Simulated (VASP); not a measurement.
# YZn (Pm-3m) in VASP: single point with PBEsol

Aim: the single point of YZn with PBEsol.

All numbers are computed with VASP 6.6.1; they aren't measurements. Logs are shortened: lines on timing, memory, paths and dates and some standing lists are left out, and cuts for length are marked.

### 1 The cell of the first run

The structure is cubic, space group Pm-3m (No. 221). The conventional cell has a = 3.560 Å, b = 3.560 Å, c = 3.560 Å, α = 90.00°, β = 90.00°, γ = 90.00°. Within 4.1 Å of Y (site symmetry m-3m) lie 8 Zn at 3.08 Å and 6 Y at 3.56 Å. Zn (site symmetry m-3m) has 8 Y at 3.08 Å and 6 Zn at 3.56 Å within 4.1 Å.

### 2 Single point, PBEsol

INCAR reads:

```
PREC = Accurate ; ENCUT = 520
EDIFF = 1E-6 ; ISMEAR = -1
SIGMA = 0.1 ; LREAL = F
LASPH = T ; NELM = 100
ALGO = Normal ; ISIF = 2
LWAVE = F ; LCHARG = F
GGA = PS ; NBANDS = 18
```

KPOINTS reads:

```
Automatic mesh
0
Gamma
  12 12 12
```

POSCAR reads:

```
YZn
1.0
    3.5600000000      0.0000000000      0.0000000000
    0.0000000000      3.5600000000      0.0000000000
    0.0000000000      0.0000000000      3.5600000000
Y Zn
1 1
Direct
    0.0000000000      0.0000000000      0.0000000000
    0.5000000000      0.5000000000      0.5000000000
```

Potentials or basis: VASP PAW PBE potentials, release 64 (Y_sv, Zn).

Run with:

```
$ cat potpaw_PBE.64/Y_sv/POTCAR potpaw_PBE.64/Zn/POTCAR > POTCAR
$ mpirun -np 1 vasp_std > vasp.out
```

OUTCAR:

```text
PREC = Accurate
   ENCUT = 520
   EDIFF = 1E-6
   ISMEAR = -1
   LREAL = F
   LASPH = T
   NELM = 100
   ISIF = 2
   GGA = PS

 ion  position               nearest neighbor table
   1  0.000  0.000  0.000-   2 3.08   2 3.08   2 3.08   2 3.08   2 3.08   2 3.08   2 3.08   2 3.08

   2  0.500  0.500  0.500-   1 3.08   1 3.08   1 3.08   1 3.08   1 3.08   1 3.08   1 3.08   1 3.08

  LATTYP: Found a simple cubic cell.
 ALAT       =     3.5600000000

  Lattice vectors:

 A1 = (   3.5600000000,   0.0000000000,   0.0000000000)
 A2 = (   0.0000000000,   3.5600000000,   0.0000000000)
 A3 = (   0.0000000000,   0.0000000000,   3.5600000000)

Analysis of symmetry for initial positions (statically):
=====================================================================
 Subroutine PRICEL returns:
 Original cell was already a primitive cell.

 Routine SETGRP: Setting up the symmetry group for a
 simple cubic supercell.

 Subroutine GETGRP returns: Found 48 space group operations
 (whereof 48 operations were pure point group operations)
 out of a pool of 48 trial point group operations.

The static configuration has the point symmetry O_h .

Analysis of symmetry for dynamics (positions and initial velocities):
=====================================================================
 Subroutine PRICEL returns:
 Original cell was already a primitive cell.

 Routine SETGRP: Setting up the symmetry group for a
 simple cubic supercell.

 Subroutine GETGRP returns: Found 48 space group operations
 (whereof 48 operations were pure point group operations)
 out of a pool of 48 trial point group operations.

The dynamic configuration has the point symmetry O_h .

 Subroutine INISYM returns: Found 48 space group operations
 (whereof 48 operations are pure point group operations),
 and found     1 'primitive' translations

----------------------------------------------------------------------------------------

                                     Primitive cell

  volume of cell :      45.1180

  direct lattice vectors                    reciprocal lattice vectors
     3.560000000  0.000000000  0.000000000     0.280898876  0.000000000  0.000000000
     0.000000000  3.560000000  0.000000000     0.000000000  0.280898876  0.000000000
     0.000000000  0.000000000  3.560000000     0.000000000  0.000000000  0.280898876

  length of vectors
     3.560000000  3.560000000  3.560000000     0.280898876  0.280898876  0.280898876

  position of ions in fractional coordinates (direct lattice)
     0.000000000  0.000000000  0.000000000
     0.500000000  0.500000000  0.500000000

  ion indices of the primitive-cell ions
   primitive index   ion index
                 1           1
                 2           2

----------------------------------------------------------------------------------------

 KPOINTS: Automatic mesh

Automatic generation of k-mesh.
 Grid dimensions read from file:
 generate k-points for:   12   12   12

 Generating k-lattice:

  Cartesian coordinates                     Fractional coordinates (reciprocal lattice)
     0.023408240  0.000000000  0.000000000     0.083333333  0.000000000  0.000000000
     0.000000000  0.023408240  0.000000000     0.000000000  0.083333333  0.000000000
     0.000000000  0.000000000  0.023408240     0.000000000  0.000000000  0.083333333

  Length of vectors
     0.023408240  0.023408240  0.023408240

  Shift w.r.t. Gamma in fractional coordinates (k-lattice)
     0.000000000  0.000000000  0.000000000

 Subroutine IBZKPT returns following result:
 ===========================================

 Found     84 irreducible k-points:

 Following reciprocal coordinates:
            Coordinates               Weight
  0.000000  0.000000  0.000000      1.000000
  0.083333  0.000000  0.000000      6.000000
  0.166667  0.000000  0.000000      6.000000
  0.250000  0.000000  0.000000      6.000000
  0.333333  0.000000  0.000000      6.000000
  0.416667  0.000000  0.000000      6.000000
[... 16 lines left out ...]
  0.333333  0.333333  0.000000     12.000000
  0.416667  0.333333  0.000000     24.000000
 [... further k-points ...]
   k-points           NKPTS =     84   k-points in BZ     NKDIM =     84   number of bands    NBANDS=     18
   number of dos      NEDOS =    301   number of ions     NIONS =      2
   total plane-waves  NPLWV =  21952
   dimension x,y,z NGX =    28 NGY =   28 NGZ =   28
   dimension x,y,z NGXF=    56 NGYF=   56 NGZF=   56
   ions per type =               1   1
   NGX,Y,Z   is equivalent  to a cutoff of  13.08, 13.08, 13.08 a.u.
   NGXF,Y,Z  is equivalent  to a cutoff of  26.15, 26.15, 26.15 a.u.
 SYSTEM =  unknown system
   PREC   = accura    normal or accurate (medium, high low for compatibility)
   ISTART =      0    job   : 0-new  1-cont  2-samecut
   ICHARG =      2    charge: 1-file 2-atom 10-const
   ISPIN  =      1    spin polarized calculation?
   LNONCOLLINEAR =      F non collinear calculations
   LSORBIT =      F    spin-orbit coupling
   LASPH  =      T    aspherical Exc in radial PAW
   ENCUT  =  520.0 eV  38.22 Ry    6.18 a.u.   6.62  6.62  6.62*2*pi/ulx,y,z
   NELM   =    100;   NELMIN=  2; NELMDL= -5     # of ELM steps
   EDIFF  = 0.1E-05   stopping-criterion for ELM
   LREAL  =      F    real-space projection
   EDIFFG = 0.1E-04   stopping-criterion for IOM
   NSW    =      0    number of steps for IOM
   IBRION =     -1    ionic relax: 0-MD 1-quasi-New 2-CG
   NFREE  =      0    steps in history (QN), initial steepest desc. (CG)
   ISIF   =      2    stress and relaxation
   ISYM   =      2    0-nonsym 1-usesym 2-fastsym
   POTIM  = 0.5000    time-step for ionic-motion
   TEBEG  =    0.0;   TEEND  =   0.0 temperature during run
   PSTRESS=    0.0 pullay stress
   NELECT =      23.0000    total number of electrons
   NUPDOWN=      -1.0000    fix difference up-down
   EMIN   =  10.00;   EMAX   =-10.00  energy-range for DOS
   EFERMI =   0.00;   METHOD = LEGACY
   ISMEAR =    -1;   SIGMA  =   0.10  broadening in eV -4-tet -1-fermi 0-gaus
   EFERMI_NEDOS =   21; number of points for ismear=-14 and -15
   IALGO  =     38    algorithm
   IMIX   =      4    mixing-type and parameters
     AMIX     =   0.40;   BMIX     =  1.00
     AMIX_MAG =   1.60;   BMIX_MAG =  1.00
  volume/ion in A,a.u.               =      22.56       152.24
  Fermi-wavevector in a.u.,A,eV,Ry     =   1.307778  2.471343 23.269826  1.710284
  Thomas-Fermi vector in A             =   2.438490
   LORBIT       =      0    0 simple, 1 ext, 2 COOP (PROOUT), +10 PAW based schemes
   GGA     = PS    functional components
   LHFCALC =     F    Hartree Fock is set to
   AEXX    =    0.0000 exact exchange contribution
   IVDW    =     0    specifies the selected vdW correction
   LEPSILON=     F    determine dielectric tensor
   LRPA    =     F    only Hartree local field effects (RPA)
 non-spin polarized calculation
  energy-cutoff  :      520.00
  volume of cell :       45.12
 maximum number of plane-waves:      1234
 NGX is ok and might be reduce to    28
   NGX = 13   NGY = 13   NGZ = 13

 number of electron      23.0000004 magnetization

 Free energy of the ion-electron system (eV)
  ---------------------------------------------------
  ext. energy  EPLUGINS =         0.00000000
  ---------------------------------------------------
  free energy    TOTEN  =        -9.15392675 eV

  energy without entropy =       -9.08611320  energy(sigma->0) =       -9.12001998

 E-fermi :   3.0905     XC(G=0): -10.5295

 val. band max:        3.0794527501   @ k =   0.5000   0.3333   0.0833
 cond. band min:       3.1288606196   @ k =   0.4167   0.3333   0.0000
 fundamental gap:      0.0494078695
 Fermi energy:         3.0904856738

 k-point     1 :       0.0000    0.0000    0.0000
  band No.  band energies     occupation
      1     -39.5016      2.00000
      2     -19.3725      2.00000
      3     -19.3725      2.00000
      4     -19.3725      2.00000
      5      -3.9780      2.00000
      6      -3.9780      2.00000
[... 10 lines left out ...]
     17       7.8219      0.00000
     18       7.8219      0.00000

 k-point     2 :       0.0833    0.0000    0.0000
  band No.  band energies     occupation
      1     -39.4999      2.00000
      2     -19.3973      2.00000
      3     -19.3704      2.00000
      4     -19.3704      2.00000
      5      -3.9735      2.00000
      6      -3.9655      2.00000
[... 10 lines left out ...]
     17       8.5572      0.00000
     18       8.5572      0.00000

 k-point     3 :       0.1667    0.0000    0.0000
  band No.  band energies     occupation
      1     -39.4953      2.00000
      2     -19.4644      2.00000
      3     -19.3648      2.00000
      4     -19.3648      2.00000
      5      -3.9612      2.00000
      6      -3.9317      2.00000
[... 10 lines left out ...]
     17       9.5079      0.00000
     18       9.5079      0.00000

 k-point     4 :       0.2500    0.0000    0.0000
  band No.  band energies     occupation
      1     -39.4890      2.00000
      2     -19.5544      2.00000
      3     -19.3571      2.00000
      4     -19.3571      2.00000
      5      -3.9444      2.00000
      6      -3.8867      2.00000
[... 10 lines left out ...]
     17      10.5005      0.00000
     18      10.5005      0.00000

 k-point     5 :       0.3333    0.0000    0.0000
  band No.  band energies     occupation
      1     -39.4827      2.00000
      2     -19.6426      2.00000
      3     -19.3494      2.00000
      4     -19.3494      2.00000
      5      -3.9275      2.00000
      6      -3.8429      2.00000
[... 10 lines left out ...]
     17      11.5352      0.00000
     18      11.5728      0.00000

 k-point     6 :       0.4167    0.0000    0.0000
  band No.  band energies     occupation
      1     -39.4780      2.00000
      2     -19.7061      2.00000
      3     -19.3437      2.00000
      4     -19.3437      2.00000
      5      -3.9151      2.00000
      6      -3.8117      2.00000
[... 10 lines left out ...]
     17      11.0809      0.00000
     18      12.6240      0.00000

 k-point     7 :       0.5000    0.0000    0.0000
  band No.  band energies     occupation
      1     -39.4764      2.00000
      2     -19.7292      2.00000
      3     -19.3416      2.00000
      4     -19.3416      2.00000
      5      -3.9106      2.00000
      6      -3.8122      2.00000
[... 10 lines left out ...]
     17      10.9043      0.00000
     18      12.3707      0.00000

 k-point     8 :       0.0833    0.0833    0.0000
  band No.  band energies     occupation
      1     -39.4982      2.00000
      2     -19.3971      2.00000
      3     -19.3932      2.00000
      4     -19.3684      2.00000
      5      -3.9654      2.00000
      6      -3.9553      2.00000
[... 10 lines left out ...]
     17       8.4314      0.00000
     18       9.0029      0.00000
[... 229 lines left out ...]
     17       8.8691      0.00000
     18      11.7308      0.00000

 k-point    20 :       0.3333    0.2500    0.0000
  band No.  band energies     occupation
      1     -39.4705      2.00000
      2     -19.6177      2.00000
      3     -19.5205      2.00000
      4     -19.3333      2.00000
      5      -3.9057      2.00000
      6      -3.8912      2.00000
[... 10 lines left out ...]
     17       9.2187      0.00000
     18      12.0034      0.00000

 k-point    21 :       0.4167    0.2500    0.0000
  band No.  band energies     occupation
      1     -39.4659      2.00000
      2     -19.6786      2.00000
      3     -19.5127      2.00000
      4     -19.3275      2.00000
      5      -3.9092      2.00000
      6      -3.8981      2.00000
[... 10 lines left out ...]
     17       9.8137      0.00000
     18      11.4067      0.00000

 k-point    22 :       0.5000    0.2500    0.0000
  band No.  band energies     occupation
      1     -39.4643      2.00000
      2     -19.7008      2.00000
      3     -19.5098      2.00000
      4     -19.3253      2.00000
      5      -3.9131      2.00000
      6      -3.8977      2.00000
[... 10 lines left out ...]
     17      10.4550      0.00000
     18      10.8018      0.00000

 k-point    23 :       0.3333    0.3333    0.0000
  band No.  band energies     occupation
      1     -39.4644      2.00000
      2     -19.6100      2.00000
      3     -19.5989      2.00000
      4     -19.3252      2.00000
      5      -3.9285      2.00000
      6      -3.9019      2.00000
[... 10 lines left out ...]
     17       9.1684      0.00000
     18      11.4449      0.00000

 k-point    24 :       0.4167    0.3333    0.0000
  band No.  band energies     occupation
      1     -39.4599      2.00000
      2     -19.6648      2.00000
      3     -19.5949      2.00000
      4     -19.3193      2.00000
      5      -3.9494      2.00000
      6      -3.9046      2.00000
[... 10 lines left out ...]
     17       9.5303      0.00000
     18      10.8242      0.00000

 [... further k-points ...]
[... 5 lines left out ...]
  --------------------------------------------------------------------------------------
  -------------------------------------------------------------------------------------
  Total       -0.5814024     -0.5814024     -0.5814024     -0.0000000     -0.0000000     -0.0000000
  in kB      -20.6460711    -20.6460711    -20.6460711     -0.0000000     -0.0000000     -0.0000000
  external PRESSURE =     -20.6460711 kB  Pullay stress =       0.0000000 kB

 VOLUME and BASIS-vectors are now :
 -----------------------------------------------------------------------------
  energy-cutoff  :      520.00
  volume of cell :       45.12
      direct lattice vectors                 reciprocal lattice vectors
     3.560000000  0.000000000  0.000000000     0.280898876  0.000000000  0.000000000
     0.000000000  3.560000000  0.000000000     0.000000000  0.280898876  0.000000000
     0.000000000  0.000000000  3.560000000     0.000000000  0.000000000  0.280898876

 POSITION                                       TOTAL-FORCE (eV/Angst)
 -----------------------------------------------------------------------------------
      0.00000      0.00000      0.00000         0.000000      0.000000      0.000000
      1.78000      1.78000      1.78000         0.000000      0.000000      0.000000
 -----------------------------------------------------------------------------------
    total drift:                                0.000000      0.000000      0.000000

  FREE ENERGIE OF THE ION-ELECTRON SYSTEM (eV)
  ---------------------------------------------------
  free  energy   TOTEN  =        -9.1539267481 eV

  energy  without entropy=       -9.0861132046  energy(sigma->0) =       -9.12001998
```

It took 23 s on 1 thread of Intel Xeon 6975P-C (Granite Rapids), shared host; peak memory 0.22 GiB.

What came out:

- Free energy: -9.1539 eV
- Pressure: -2.1 GPa

Levels at points of the mesh, in eV from the Fermi level:
```
           k point  band 8  band 9  band 10  band 11  band 12  band 13  band 14  band 15  band 16  band 17
(0.00, 0.00, 0.00)   -6.87   -6.87    -6.87    -0.04    -0.04     4.31     4.31     4.31     4.73     4.73
(0.50, 0.00, 0.00)   -6.89   -6.85    -4.07    -3.40     0.41     1.43     1.43     4.44     5.67     7.81
(0.50, 0.50, 0.00)   -6.96   -6.73    -3.96    -0.16    -0.16     0.17     2.83     2.83     5.65     6.38
(0.50, 0.50, 0.50)   -6.73   -6.73    -1.89    -1.89    -1.89    -0.46     5.23     5.23     5.23     5.79
```

Caveat: the PAW data sets were made with another functional, which shifts forces and pressure a little.
